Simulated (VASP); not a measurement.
# A VASP study of Fe5SiB2 (rev-vdW-DF2): structure first, properties next, part 3 of 8

What structure and properties does rev-vdW-DF2 give Fe5SiB2, and how near are they to the measured ones? The start is a computed cell from the Materials Project.

VASP 6.6.1; rev-vdW-DF2, spin-polarised from a ferromagnetic start; plane waves and PAW (Fe, Si, B).

Still holding for the runs below: The magnetic state follows from one typed start and may not be the lowest.

So far, moment of the cell, from the last line of the log (μB): step 2 (full relaxation (rev-vdW-DF2)) 15.6. The relaxed cell has a = 5.470, c = 10.199 Å (conventional setting).

## Step 3: Second relaxation

The basis stayed that of the start cell while the cell moved. A rerun from the cell reached resets it; the error of the finite cutoff stays.

File INCAR:

```
SYSTEM = Fe5SiB2
PREC = Accurate
ENCUT = 420
EDIFF = 1E-06
NELM = 100
ISMEAR = 1
SIGMA = 0.2
LREAL = .FALSE.
ALGO = Normal
GGA = MK
AGGAC = 0
LUSE_VDW = .TRUE.
PARAM1 = 0.1234
PARAM2 = 0.711357
ZAB_VDW = -1.8867
LASPH = .TRUE.
NBANDS = 92
ISPIN = 2
MAGMOM = 3 3 3 3 3 3 3 3 3 3 0 0 0 0 0 0
LMAXMIX = 4
LORBIT = 11
LWAVE = .FALSE.
LCHARG = .FALSE.
KPAR = 8
IBRION = 2
NSW = 60
ISIF = 3
EDIFFG = -0.01
```

File POSCAR:

```
Fe5SiB2
1.0
   -2.7352438825      2.7352438825      5.0993441308
    2.7352438825     -2.7352438825      5.0993441308
    2.7352438825      2.7352438825     -5.0993441308
Fe Si B
10 2 4
Direct
    0.5308303156      0.0308303156      0.8347453457
    0.1960849699      0.6960849699      0.1652546543
    0.0308303156      0.1960849699      0.5000000000
    0.6960849699      0.5308303156      0.5000000000
    0.4691696844      0.9691696844      0.1652546543
    0.8039150301      0.3039150301      0.8347453457
    0.9691696844      0.8039150301      0.5000000000
    0.3039150301      0.4691696844      0.5000000000
    0.5000000000      0.5000000000      0.0000000000
    0.0000000000      0.0000000000      0.0000000000
    0.2500000000      0.2500000000      0.0000000000
    0.7500000000      0.7500000000      0.0000000000
    0.8788964707      0.3788964707      0.2577929414
    0.1211035293      0.6211035293      0.7422070586
    0.3788964707      0.1211035293      0.5000000000
    0.6211035293      0.8788964707      0.5000000000
```

File KPOINTS:

```
Automatic mesh
0
Gamma
6 6 6
0 0 0
```

PAW data sets: Fe, Si and B (PBE family, release 64).

Run with:

```console
mpirun -np 8 vasp_std
```

The log of the run:

```text
[banner, memory and clock lines left out]
running    8 mpi-ranks, on    1 nodes
 distrk:  each k-point on    1 cores,    8 groups
 distr:  one band on    1 cores,    1 groups

 POSCAR found type information on POSCAR FeSiB
 POSCAR found :  3 types and      16 ions
 [... a notice as in an earlier step ...]

 [... a notice as in an earlier step ...]

 [... a notice as in an earlier step ...]

 LDA part: xc-table for (Slater+PW92), standard interpolation
 POSCAR, INCAR and KPOINTS ok, starting setup
 FFT: planning ... GRIDC
 FFT: planning ... GRID_SOFT
 FFT: planning ... GRID
 WAVECAR not read
 entering main loop
       N       E                     dE             d eps       ncg     rms          rms(c)
DAV:   1     0.833161099486E+03    0.83316E+03   -0.33262E+04 11136   0.114E+03
DAV:   2    -0.194815355087E+02   -0.85264E+03   -0.77573E+03 11040   0.301E+02
DAV:   3    -0.117888875972E+03   -0.98407E+02   -0.83806E+02 11492   0.123E+02
DAV:   4    -0.122913356463E+03   -0.50245E+01   -0.49088E+01 13452   0.303E+01
DAV:   5    -0.123008691434E+03   -0.95335E-01   -0.95197E-01 13248   0.364E+00    0.538E+01
DAV:   6    -0.114354920552E+03    0.86538E+01   -0.11514E+02 14004   0.108E+02    0.419E+01
DAV:   7    -0.117817890731E+03   -0.34630E+01   -0.67417E+01 13040   0.113E+02    0.589E+01
DAV:   8    -0.101010236828E+03    0.16808E+02   -0.24779E+01 14564   0.732E+01    0.101E+01
DAV:   9    -0.101102086806E+03   -0.91850E-01   -0.35225E+00 13016   0.966E+00    0.444E+00
DAV:  10    -0.100993873624E+03    0.10821E+00   -0.23851E-01 15964   0.455E+00    0.263E+00
DAV:  11    -0.100965903651E+03    0.27970E-01   -0.76973E-02 14252   0.320E+00    0.138E+00
DAV:  12    -0.100962212474E+03    0.36912E-02   -0.20642E-02 13240   0.108E+00    0.498E-01
DAV:  13    -0.100962265716E+03   -0.53242E-04   -0.24135E-03 18080   0.441E-01    0.312E-01
DAV:  14    -0.100962251352E+03    0.14364E-04   -0.10250E-03 12156   0.279E-01    0.156E-01
DAV:  15    -0.100962259317E+03   -0.79654E-05   -0.15513E-04 13852   0.942E-02    0.926E-02
DAV:  16    -0.100962235503E+03    0.23814E-04   -0.45337E-05 13840   0.805E-02    0.227E-02
DAV:  17    -0.100962235618E+03   -0.11455E-06   -0.83119E-06 14200   0.179E-02
   1 F= -.10096224E+03 E0= -.10096357E+03  d E =-.100962E+03  mag=    15.6101
 curvature:   0.00 expect dE= 0.000E+00 dE for cont linesearch  0.000E+00
 trial: gam= 0.00000 g(F)=  0.494E-04 g(S)=  0.710E-04 ort = 0.000E+00 (trialstep = 0.100E+01)
 search vector abs. value=  0.120E-03
 reached required accuracy - stopping structural energy minimisation
```

It took 4.1 min on 8 MPI ranks of Intel Xeon 6975P-C (Granite Rapids), shared host; peak memory 10 GiB; 32 min of CPU time.

From OUTCAR (step 3):

```text
  LATTYP: Found a body centered tetragonal cell.
 ALAT       =     5.4704877650
 C/A-ratio  =     1.8643105880

 Found     30 irreducible k-points:

   ENCUT  =  420.0 eV  30.87 Ry    5.56 a.u.  10.70 10.70 10.70*2*pi/ulx,y,z

   NELECT =     100.0000    total number of electrons

 E-fermi :   7.8951

 spin component 1
 k-point     1 :       0.0000    0.0000    0.0000
  band No.  band energies     occupation
    ...
     55       7.0981      1.00000
     56       7.1289      1.00000
     57       7.4038      1.00140
     58       7.5105      1.01016
     59       7.8075      0.83422
     60       8.3758     -0.00177
     61       8.3758     -0.00177
     62       8.5019     -0.00008
     63       8.5019     -0.00008
     64       9.0396     -0.00000
    ...

 k-point     2 :       0.1667    0.0000   -0.0000
  band No.  band energies     occupation
    ...
     54       7.2121      1.00001
     55       7.2327      1.00001
     56       7.2823      1.00006
     57       7.4419      1.00309
     58       7.6288      1.03393
     59       8.0105      0.09059
     60       8.1314     -0.03515
     61       8.2409     -0.01730
     62       8.4545     -0.00028
     63       8.7722     -0.00000
    ...

 k-point     3 :       0.3333   -0.0000    0.0000
  band No.  band energies     occupation
    ...
     54       7.0927      1.00000
     55       7.3532      1.00043
     56       7.3775      1.00077
     57       7.6676      1.03416
     58       7.8505      0.68376
     59       8.0561      0.00877
     60       8.1349     -0.03535
     61       8.3703     -0.00198
     62       8.6292     -0.00000
     63       9.3235     -0.00000
    ...

 k-point     4 :       0.5000    0.0000   -0.0000
  band No.  band energies     occupation
    ...
     54       7.1225      1.00000
     55       7.2794      1.00006
     56       7.2794      1.00006
     57       7.8246      0.77879
     58       7.8246      0.77879
     59       8.1728     -0.03219
     60       8.1728     -0.03219
     61       8.9020     -0.00000
     62       8.9020     -0.00000
     63       9.4025     -0.00000
    ...

Total vdW correction in eV:     13.3462872

  Total       -0.0205146     -0.0205146     -0.1507168      0.0000000      0.0000000      0.0000000
  in kB       -0.2153812     -0.2153812     -1.5823619      0.0000000      0.0000000      0.0000000
  external PRESSURE =      -0.6710414 kB  Pullay stress =       0.0000000 kB

  energy-cutoff  :      420.00
  volume of cell :      152.60
      direct lattice vectors                 reciprocal lattice vectors
    -2.735243882  2.735243882  5.099344131     0.000000000  0.182799056  0.098051825
     2.735243882 -2.735243882  5.099344131     0.182799056  0.000000000  0.098051825
     2.735243882  2.735243882 -5.099344131     0.182799056  0.182799056  0.000000000

 POSITION                                       TOTAL-FORCE (eV/Angst)
 -----------------------------------------------------------------------------------
      0.91561      3.65085     -1.39255         0.002452      0.002452     -0.008355
      1.81963     -0.91561      3.70679        -0.002452     -0.002452     -0.008355
      1.81963      0.91561     -1.39255        -0.002452      0.002452     -0.008355
      0.91561      1.81963      3.70679         0.002452     -0.002452     -0.008355
      1.81963     -0.91561      6.49190        -0.002452     -0.002452      0.008355
      0.91561      3.65085      1.39255         0.002452      0.002452      0.008355
      0.91561      1.81963      6.49190         0.002452     -0.002452      0.008355
      1.81963      0.91561      1.39255        -0.002452      0.002452      0.008355
      0.00000      0.00000      5.09934        -0.000000     -0.000000     -0.000000
      0.00000      0.00000      0.00000        -0.000000     -0.000000     -0.000000
      0.00000      0.00000      2.54967        -0.000000     -0.000000     -0.000000
      0.00000      0.00000      7.64902        -0.000000     -0.000000     -0.000000
     -0.66250      2.07275      5.09934        -0.006797     -0.006797      0.000000
      3.39774      0.66250      0.00000         0.006797      0.006797     -0.000000
      0.66250      2.07275      0.00000         0.006797     -0.006797     -0.000000
      2.07275      0.66250      5.09934        -0.006797      0.006797     -0.000000
 -----------------------------------------------------------------------------------
    total drift:                                0.000000     -0.000000      0.000000

  FREE ENERGIE OF THE ION-ELECTRON SYSTEM (eV)
  ---------------------------------------------------
  free  energy   TOTEN  =      -100.9622356178 eV

  energy  without entropy=     -100.9662247753  energy(sigma->0) =     -100.96356534

Total vdW correction in eV:     13.3463016

 total charge
# of ion       s       p       d       tot
------------------------------------------
    1        0.440   0.618   6.455   7.513
    2        0.440   0.618   6.455   7.513
    3        0.440   0.618   6.455   7.513
    4        0.440   0.618   6.455   7.513
    5        0.440   0.618   6.455   7.513
    6        0.440   0.618   6.455   7.513
    7        0.440   0.618   6.455   7.513
    8        0.440   0.618   6.455   7.513
    9        0.490   0.720   6.427   7.637
   10        0.490   0.720   6.427   7.637
   11        0.751   0.979   0.000   1.730
   12        0.751   0.979   0.000   1.730
   13        0.697   1.184   0.000   1.881
   14        0.697   1.184   0.000   1.881
   15        0.697   1.184   0.000   1.881
   16        0.697   1.184   0.000   1.881
--------------------------------------------------
tot          8.791  13.074  64.494  86.359

 magnetization (x)
# of ion       s       p       d       tot
------------------------------------------
    1        0.001  -0.013   1.571   1.559
    2        0.001  -0.013   1.571   1.559
    3        0.001  -0.013   1.571   1.559
    4        0.001  -0.013   1.571   1.559
    5        0.001  -0.013   1.571   1.559
    6        0.001  -0.013   1.571   1.559
    7        0.001  -0.013   1.571   1.559
    8        0.001  -0.013   1.571   1.559
    9       -0.003  -0.012   1.901   1.886
   10       -0.003  -0.012   1.901   1.886
   11       -0.012  -0.059   0.000  -0.071
   12       -0.012  -0.059   0.000  -0.071
   13       -0.018  -0.085   0.000  -0.103
   14       -0.018  -0.085   0.000  -0.103
   15       -0.018  -0.085   0.000  -0.103
   16       -0.018  -0.085   0.000  -0.103
--------------------------------------------------
tot         -0.097  -0.585  16.374  15.692

[... 5 parts as in an earlier step ...]

[... 11 further parts left out ...]
```

CONTCAR:

```
Fe5SiB2
   1.00000000000000
    -2.7352438824999998    2.7352438824999998    5.0993441307999996
     2.7352438824999998   -2.7352438824999998    5.0993441307999996
     2.7352438824999998    2.7352438824999998   -5.0993441307999996
  Fe              Si              B
    10     2     4
Direct
     0.5308303155999994    0.0308303155999994    0.8347453457000000
     0.1960849698999994    0.6960849698999994    0.1652546543000000
     0.0308303155999994    0.1960849698999994    0.5000000000000000
     0.6960849698999994    0.5308303155999994    0.5000000000000000
     0.4691696844000006    0.9691696844000006    0.1652546543000000
     0.8039150301000006    0.3039150301000006    0.8347453457000000
     0.9691696844000006    0.8039150301000006    0.5000000000000000
     0.3039150301000006    0.4691696844000006    0.5000000000000000
     0.5000000000000000    0.5000000000000000    0.0000000000000000
     0.0000000000000000    0.0000000000000000    0.0000000000000000
     0.2500000000000000    0.2500000000000000    0.0000000000000000
     0.7500000000000000    0.7500000000000000    0.0000000000000000
     0.8788964706999991    0.3788964706999991    0.2577929413999982
     0.1211035293000009    0.6211035293000009    0.7422070586000018
     0.3788964706999991    0.1211035293000009    0.5000000000000000
     0.6211035293000009    0.8788964706999991    0.5000000000000000
```

Little changed from the start: no atom moved by 0.005 Å and no cell edge by 0.1 %.

Numbers from this step:

- free energy (TOTEN): -100.9622 eV
- energy at zero smearing: -100.9636 eV
- pressure: -0.06710 GPa
- SCF cycles over all ionic steps: 17

It ends with a largest force of 0.010 eV/Å and a pressure of -0.07 GPa. The volume moved by under 0.01 %: the run met its threshold at the first step.

[end of part 3 of 8]

[Lines on the potential files, build, host, timing and source positions are cut from VASP's logs without a mark.]

[Logs are printed without paths, hosts, clocks, repeated set-up lines and the standing remarks that a program may print on its own settings, such as how far it seeks lower states.]

[Hosts, paths, dates, database ids (printed as entryN), source tags and the programs' standing remarks are cut or masked in the printed files.]

[A measured line is paired with the nearest computed mode of its activity, which favours agreement.]

[In band tables of VASP the shares of atoms and orbitals are scaled to a sum of 1 inside the atoms' spheres.]
